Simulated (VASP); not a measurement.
# Si (P6/mmm) in VASP: further runs

Si is run at these levels: PBE, PBEsol; tasks: single point.

All numbers are computed with VASP 6.6.1; they aren't measurements. Logs are shortened: lines on timing, memory, paths and dates and some standing lists are left out, and cuts for length are marked.

**1. The cell of the first run**

Symmetry: P6/mmm, No. 191, hexagonal system. The conventional cell has a = 2.621 Å, b = 2.621 Å, c = 2.466 Å, α = 90.00°, β = 90.00°, γ = 120.00°. Si (site symmetry 6/mmm) has 8 Si at 2.47 to 2.62 Å within 3.3 Å.

**2. Single point, PBE**

INCAR reads:

```
  ALGO = Normal
  EDIFF = 1E-6
  ENCUT = 500
  GGA = PE
  GGA_COMPAT = False
  ISIF = 2
  ISMEAR = 0
  LASPH = True
  LCHARG = False
  LREAL = False
  LWAVE = False
  NBANDS = 8
  NELM = 120
  PREC = Accurate
  SIGMA = 0.016
```

KPOINTS reads:

```
k-points
0
Gamma
  12 12 11
```

POSCAR reads:

```
Si
1.0
    2.6205428149      0.0000000000      0.0000000000
   -1.3102714075      2.2694566494      0.0000000000
    0.0000000000      0.0000000000      2.4663543900
Si
1
Direct
    0.0000000000      0.0000000000      0.0000000000
```

Potentials or basis: VASP PAW PBE potentials, release 64 (Si).

The run is started by

```console
cat potpaw_PBE.64/Si/POTCAR > POTCAR
mpirun -np 1 vasp_std > vasp.out
```

OUTCAR:

```text
EDIFF = 1E-6
   ENCUT = 500
   GGA = PE
   ISIF = 2
   ISMEAR = 0
   LASPH = True
   LREAL = False
   NELM = 120
   PREC = Accurate

 ion  position               nearest neighbor table
   1  0.000  0.000  0.000-

  LATTYP: Found a hexagonal cell.
 ALAT       =     2.6205428149
 C/A-ratio  =     0.9411616463

  Lattice vectors:

 A1 = (   2.6205428149,   0.0000000000,   0.0000000000)
 A2 = (  -1.3102714075,   2.2694566494,   0.0000000000)
 A3 = (   0.0000000000,   0.0000000000,   2.4663543900)

Analysis of symmetry for initial positions (statically):
=====================================================================
 Subroutine PRICEL returns:
 Original cell was already a primitive cell.

 Routine SETGRP: Setting up the symmetry group for a
 hexagonal supercell.

 Subroutine GETGRP returns: Found 24 space group operations
 (whereof 24 operations were pure point group operations)
 out of a pool of 24 trial point group operations.

The static configuration has the point symmetry D_6h.

Analysis of symmetry for dynamics (positions and initial velocities):
=====================================================================
 Subroutine PRICEL returns:
 Original cell was already a primitive cell.

 Routine SETGRP: Setting up the symmetry group for a
 hexagonal supercell.

 Subroutine GETGRP returns: Found 24 space group operations
 (whereof 24 operations were pure point group operations)
 out of a pool of 24 trial point group operations.

The dynamic configuration has the point symmetry D_6h.

 Subroutine INISYM returns: Found 24 space group operations
 (whereof 24 operations are pure point group operations),
 and found     1 'primitive' translations

----------------------------------------------------------------------------------------

                                     Primitive cell

  volume of cell :      14.6679

  direct lattice vectors                    reciprocal lattice vectors
     2.620542815  0.000000000  0.000000000     0.381600329  0.220317053  0.000000000
    -1.310271407  2.269456649  0.000000000     0.000000000  0.440634105  0.000000000
     0.000000000  0.000000000  2.466354390     0.000000000  0.000000000  0.405456736

  length of vectors
     2.620542815  2.620542815  2.466354390     0.440634105  0.440634105  0.405456736

  position of ions in fractional coordinates (direct lattice)
     0.000000000  0.000000000  0.000000000

  ion indices of the primitive-cell ions
   primitive index   ion index
                 1           1

----------------------------------------------------------------------------------------

 KPOINTS: k-points

Automatic generation of k-mesh.
 Grid dimensions read from file:
 generate k-points for:   12   12   11

 Generating k-lattice:

  Cartesian coordinates                     Fractional coordinates (reciprocal lattice)
     0.031800027  0.018359754  0.000000000     0.083333333  0.000000000  0.000000000
     0.000000000  0.036719509  0.000000000     0.000000000  0.083333333  0.000000000
     0.000000000  0.000000000  0.036859703     0.000000000  0.000000000  0.090909091

  Length of vectors
     0.036719509  0.036719509  0.036859703

  Shift w.r.t. Gamma in fractional coordinates (k-lattice)
     0.000000000  0.000000000  0.000000000

 Subroutine IBZKPT returns following result:
 ===========================================

 Found    114 irreducible k-points:

 Following reciprocal coordinates:
            Coordinates               Weight
  0.000000  0.000000  0.000000      1.000000
  0.083333  0.000000  0.000000      6.000000
  0.166667  0.000000  0.000000      6.000000
  0.250000  0.000000  0.000000      6.000000
  0.333333  0.000000  0.000000      6.000000
  0.416667  0.000000  0.000000      6.000000
[... 16 lines left out ...]
  0.250000  0.000000  0.090909     12.000000
  0.333333  0.000000  0.090909     12.000000
 [... further k-points ...]
   k-points           NKPTS =    114   k-points in BZ     NKDIM =    114   number of bands    NBANDS=      8
   number of dos      NEDOS =    301   number of ions     NIONS =      1
   total plane-waves  NPLWV =   7200
   dimension x,y,z NGX =    20 NGY =   20 NGZ =   18
   dimension x,y,z NGXF=    40 NGYF=   40 NGZF=   36
   ions per type =               1
   NGX,Y,Z   is equivalent  to a cutoff of  12.69, 12.69, 12.13 a.u.
   NGXF,Y,Z  is equivalent  to a cutoff of  25.38, 25.38, 24.27 a.u.
 SYSTEM =  unknown system
   PREC   = accura    normal or accurate (medium, high low for compatibility)
   ISTART =      0    job   : 0-new  1-cont  2-samecut
   ICHARG =      2    charge: 1-file 2-atom 10-const
   ISPIN  =      1    spin polarized calculation?
   LNONCOLLINEAR =      F non collinear calculations
   LSORBIT =      F    spin-orbit coupling
   LASPH  =      T    aspherical Exc in radial PAW
   ENCUT  =  500.0 eV  36.75 Ry    6.06 a.u.   4.78  4.78  4.50*2*pi/ulx,y,z
   NELM   =    120;   NELMIN=  2; NELMDL= -5     # of ELM steps
   EDIFF  = 0.1E-05   stopping-criterion for ELM
   LREAL  =      F    real-space projection
[... 7 lines left out ...]
   TEBEG  =    0.0;   TEEND  =   0.0 temperature during run
   PSTRESS=    0.0 pullay stress
   NELECT =       4.0000    total number of electrons
   NUPDOWN=      -1.0000    fix difference up-down
   EMIN   =  10.00;   EMAX   =-10.00  energy-range for DOS
   EFERMI =   0.00;   METHOD = LEGACY
   ISMEAR =     0;   SIGMA  =   0.02  broadening in eV -4-tet -1-fermi 0-gaus
   EFERMI_NEDOS =   21; number of points for ismear=-14 and -15
   IALGO  =     38    algorithm
   IMIX   =      4    mixing-type and parameters
     AMIX     =   0.40;   BMIX     =  1.00
     AMIX_MAG =   1.60;   BMIX_MAG =  1.00
  volume/ion in A,a.u.               =      14.67        98.98
  Fermi-wavevector in a.u.,A,eV,Ry     =   1.061627  2.006184 15.334472  1.127052
  Thomas-Fermi vector in A             =   2.197050
   LORBIT       =      0    0 simple, 1 ext, 2 COOP (PROOUT), +10 PAW based schemes
   GGA     = PE    functional components
   LHFCALC =     F    Hartree Fock is set to
   AEXX    =    0.0000 exact exchange contribution
   IVDW    =     0    specifies the selected vdW correction
   LEPSILON=     F    determine dielectric tensor
   LRPA    =     F    only Hartree local field effects (RPA)
 non-spin polarized calculation
 Gauss-broadening in eV      SIGMA  =   0.02
  energy-cutoff  :      500.00
  volume of cell :       14.67
 maximum number of plane-waves:       393
 NGX is ok and might be reduce to    20
   NGX =  9   NGY =  9   NGZ =  9

 number of electron       4.0000000 magnetization

 Free energy of the ion-electron system (eV)
  ---------------------------------------------------
  ext. energy  EPLUGINS =         0.00000000
  ---------------------------------------------------
  free energy    TOTEN  =        -5.11795070 eV

  energy without entropy =       -5.11781467  energy(sigma->0) =       -5.11788269

 E-fermi :   9.6519     XC(G=0): -11.0682

 val. band max:        9.6506954105   @ k =   0.3333   0.2500   0.4545
 cond. band min:       9.7101746330   @ k =   0.4167   0.1667   0.0000
 fundamental gap:      0.0594792225
 Fermi energy:         9.6518792020

 k-point     1 :       0.0000    0.0000    0.0000
  band No.  band energies     occupation
      1      -4.4459      2.00000
      2      17.1957      0.00000
      3      17.7033      0.00000
      4      20.0714      0.00000
      5      20.0714      0.00000
      6      21.9742      0.00000
      7      21.9742      0.00000
      8      27.3360      0.00000

 k-point     2 :       0.0833    0.0000    0.0000
  band No.  band energies     occupation
      1      -4.2508      2.00000
      2      16.3899      0.00000
      3      17.8669      0.00000
      4      18.9398      0.00000
      5      18.9509      0.00000
      6      22.0296      0.00000
      7      23.4435      0.00000
      8      29.1739      0.00000

 k-point     3 :       0.1667    0.0000    0.0000
  band No.  band energies     occupation
      1      -3.6668      2.00000
      2      13.7824      0.00000
      3      17.5098      0.00000
      4      18.0150      0.00000
      5      18.3565      0.00000
      6      22.1766      0.00000
      7      25.8794      0.00000
      8      30.9723      0.00000

 k-point     4 :       0.2500    0.0000    0.0000
  band No.  band energies     occupation
      1      -2.6983      2.00000
      2      10.6588      0.00000
      3      16.3551      0.00000
      4      17.3367      0.00000
      5      19.1660      0.00000
      6      22.8038      0.00000
      7      28.6806      0.00000
      8      30.7401      0.00000

 k-point     5 :       0.3333    0.0000    0.0000
  band No.  band energies     occupation
      1      -1.3530      2.00000
      2       7.6564      2.00000
      3      15.5228      0.00000
      4      16.7474      0.00000
      5      20.2779      0.00000
      6      23.9461      0.00000
      7      28.3025      0.00000
      8      31.7204      0.00000
[... 177 lines left out ...]
 k-point    22 :       0.1667    0.0000    0.0909
  band No.  band energies     occupation
      1      -3.4740      2.00000
      2      13.4597      0.00000
      3      15.7566      0.00000
      4      17.6685      0.00000
      5      19.8879      0.00000
      6      23.6512      0.00000
      7      26.0201      0.00000
      8      30.4243      0.00000

 k-point    23 :       0.2500    0.0000    0.0909
  band No.  band energies     occupation
      1      -2.5063      2.00000
      2      10.7705      0.00000
      3      15.7319      0.00000
      4      16.5159      0.00000
      5      19.1711      0.00000
      6      24.7820      0.00000
      7      28.7005      0.00000
      8      28.8054      0.00000

 k-point    24 :       0.3333    0.0000    0.0909
  band No.  band energies     occupation
      1      -1.1622      2.00000
      2       7.8205      2.00000
      3      15.6848      0.00000
      4      16.0581      0.00000
      5      19.1401      0.00000
      6      25.9221      0.00000
      7      26.4505      0.00000
      8      31.7405      0.00000

 [... further k-points ...]
[... 5 lines left out ...]
  --------------------------------------------------------------------------------------
  -------------------------------------------------------------------------------------
  Total        0.1156355      0.1156355      0.5962110     -0.0000000      0.0000000      0.0000000
  in kB       12.6308657     12.6308657     65.1241322     -0.0000000      0.0000000      0.0000000
  external PRESSURE =      30.1286212 kB  Pullay stress =       0.0000000 kB

 VOLUME and BASIS-vectors are now :
 -----------------------------------------------------------------------------
  energy-cutoff  :      500.00
  volume of cell :       14.67
      direct lattice vectors                 reciprocal lattice vectors
     2.620542815  0.000000000  0.000000000     0.381600329  0.220317053  0.000000000
    -1.310271407  2.269456649  0.000000000     0.000000000  0.440634105  0.000000000
     0.000000000  0.000000000  2.466354390     0.000000000  0.000000000  0.405456736

 POSITION                                       TOTAL-FORCE (eV/Angst)
 -----------------------------------------------------------------------------------
      0.00000      0.00000      0.00000         0.000000      0.000000      0.000000
 -----------------------------------------------------------------------------------
    total drift:                               -0.000000      0.000000     -0.000000

  FREE ENERGIE OF THE ION-ELECTRON SYSTEM (eV)
  ---------------------------------------------------
  free  energy   TOTEN  =        -5.1179506992 eV

  energy  without entropy=       -5.1178146725  energy(sigma->0) =       -5.11788269
```

Run time: 4.4 s. Hardware: 1 thread of AMD EPYC 9R45 (Zen 5), shared host; peak memory 0.09 GiB.

Results:

| Property | Result |
| --- | --- |
| Free energy | -5.1180 eV |
| Pressure | 3.0 GPa |
| Band gap on the k mesh | zero (band 2 reaches 17.20 eV, above the bottom of band 3 at 5.11 eV) |

**3. Single point, PBEsol**

This run uses another cell than the first one, of 14.08 Å³/atom, 0.960 times its volume.

INCAR reads:

```
ALGO = Normal ; EDIFF = 1E-6
ENCUT = 500 ; GGA = PS
GGA_COMPAT = False ; ISIF = 2
ISMEAR = -1 ; LASPH = True
LCHARG = False ; LREAL = False
LWAVE = False ; NBANDS = 8
NELM = 120 ; PREC = Accurate
SIGMA = 0.05
```

KPOINTS is that of step 2.

POSCAR reads:

```
Si
1.0
    2.5851257326      0.0000000000      0.0000000000
   -1.2925628663      2.2387845564      0.0000000000
    0.0000000000      0.0000000000      2.4330211905
Si
1
Direct
    0.0000000000      0.0000000000      0.0000000000
```

Potentials or basis: VASP PAW PBE potentials, release 64 (Si).

The run is started by

```console
cat potpaw_PBE.64/Si/POTCAR > POTCAR
mpirun -np 1 vasp_std > vasp.out
```

Wall time 8.5 s (1 thread of AMD EPYC 9R45 (Zen 5), shared host); peak memory 0.09 GiB.

Results (log left out):

```yaml
Free_energy: -5.5444 eV
Pressure: 6.1 GPa
Band_gap_on_the_k_mesh: zero (band 2 reaches 17.74 eV, above the bottom of band 3 at 5.37 eV)
```

Stress tensor (GPa, compression positive):
```
4.24 0.00 0.00
0.00 4.24 0.00
0.00 0.00 9.73
```

Levels at points of the mesh, in eV from the Fermi level:
```
           k point  band 1  band 2  band 3  band 4  band 5  band 6
(0.00, 0.00, 0.00)  -14.49    7.58    8.30   10.83   10.83   12.45
(0.50, 0.00, 0.00)   -7.71   -7.08    5.36    6.58   13.46   15.42
```

Caveat: the PAW data sets were made with another functional, which shifts forces and pressure a little.

**4. Single point, PBEsol**

This run uses another cell than the first one, of 14.37 Å³/atom, 0.980 times its volume.

INCAR reads:

```
PREC = Accurate
ENCUT = 500
EDIFF = 1E-6
ISMEAR = -1
SIGMA = 0.05
LREAL = False
LASPH = True
NELM = 120
ALGO = Normal
ISIF = 2
LWAVE = False
LCHARG = False
GGA = PS
NBANDS = 8
GGA_COMPAT = False
```

KPOINTS reads:

```
Automatic mesh
0
Gamma
  12 12 11
```

POSCAR reads:

```
Si
1.0
    2.6029547493      0.0000000000      0.0000000000
   -1.3014773747      2.2542249378      0.0000000000
    0.0000000000      0.0000000000      2.4498011772
Si
1
Direct
    0.0000000000      0.0000000000      0.0000000000
```

The run is started by

```console
cat potpaw_PBE.64/Si/POTCAR > POTCAR
mpirun -np 1 vasp_std > vasp.out
```

Run time: 8.7 s. Hardware: 1 thread of AMD EPYC 9R45 (Zen 5), shared host; peak memory 0.08 GiB.

The run converged. Its results:

```yaml
Free_energy: -5.5529 eV
Pressure: 3.2 GPa
Band_gap_on_the_k_mesh: zero (band 2 reaches 17.45 eV, above the bottom of band 3 at 5.20 eV)
```

Stress tensor (GPa, compression positive):
```
1.57 0.00 0.00
0.00 1.57 0.00
0.00 0.00 6.58
```

Levels at points of the mesh, in eV from the Fermi level:
| k point | band 1 | band 2 | band 3 | band 4 | band 5 |
| --- | --- | --- | --- | --- | --- |
| (0.00, 0.00, 0.00) | -14.30 | 7.57 | 8.16 | 10.61 | 10.61 |
| (0.50, 0.00, 0.00) | -7.65 | -6.94 | 5.27 | 6.56 | 13.18 |

Caveat: the PAW data sets were made with another functional, which shifts forces and pressure a little.

**5. Single point, PBEsol**

This run uses another cell than the first one, of 15.25 Å³/atom, 1.040 times its volume.

INCAR reads:

```
PREC = Accurate ; ENCUT = 500
EDIFF = 1E-6 ; ISMEAR = -1
SIGMA = 0.05 ; LREAL = F
LASPH = T ; NELM = 120
ALGO = Normal ; ISIF = 2
LWAVE = F ; LCHARG = F
GGA = PS ; NBANDS = 8
GGA_COMPAT = F
```

KPOINTS is that of step 4.

POSCAR reads:

```
Si
1.0
    2.6550275960      0.0000000000      0.0000000000
   -1.3275137981      2.2993213459      0.0000000000
    0.0000000000      0.0000000000      2.4988101434
Si
1
Direct
    0.0000000000      0.0000000000      0.0000000000
```

The run is started by

```console
cat potpaw_PBE.64/Si/POTCAR > POTCAR
mpirun -np 1 vasp_std > vasp.out
```

Run time: 7.8 s. Hardware: 1 thread of AMD EPYC 9R45 (Zen 5), shared host; peak memory 0.09 GiB.

It converged, with:

```yaml
Free_energy: -5.5509 eV
Pressure: -3.6 GPa
Band_gap_on_the_k_mesh: zero (band 2 reaches 16.64 eV, above the bottom of band 3 at 4.73 eV)
```

Stress tensor (GPa, compression positive):
```
-4.80  0.00  0.00
 0.00 -4.80  0.00
 0.00  0.00 -1.20
```

Levels at points of the mesh, in eV from the Fermi level:
| k point | band 1 | band 2 | band 3 | band 4 | band 5 | band 6 |
| --- | --- | --- | --- | --- | --- | --- |
| (0.00, 0.00, 0.00) | -13.76 | 7.53 | 7.76 | 9.98 | 9.98 | 12.14 |
| (0.50, 0.00, 0.00) | -7.49 | -6.56 | 5.00 | 6.52 | 12.39 | 14.95 |

Caveat: the PAW data sets were made with another functional, which shifts forces and pressure a little.

(Continued in part 2 of 2.)
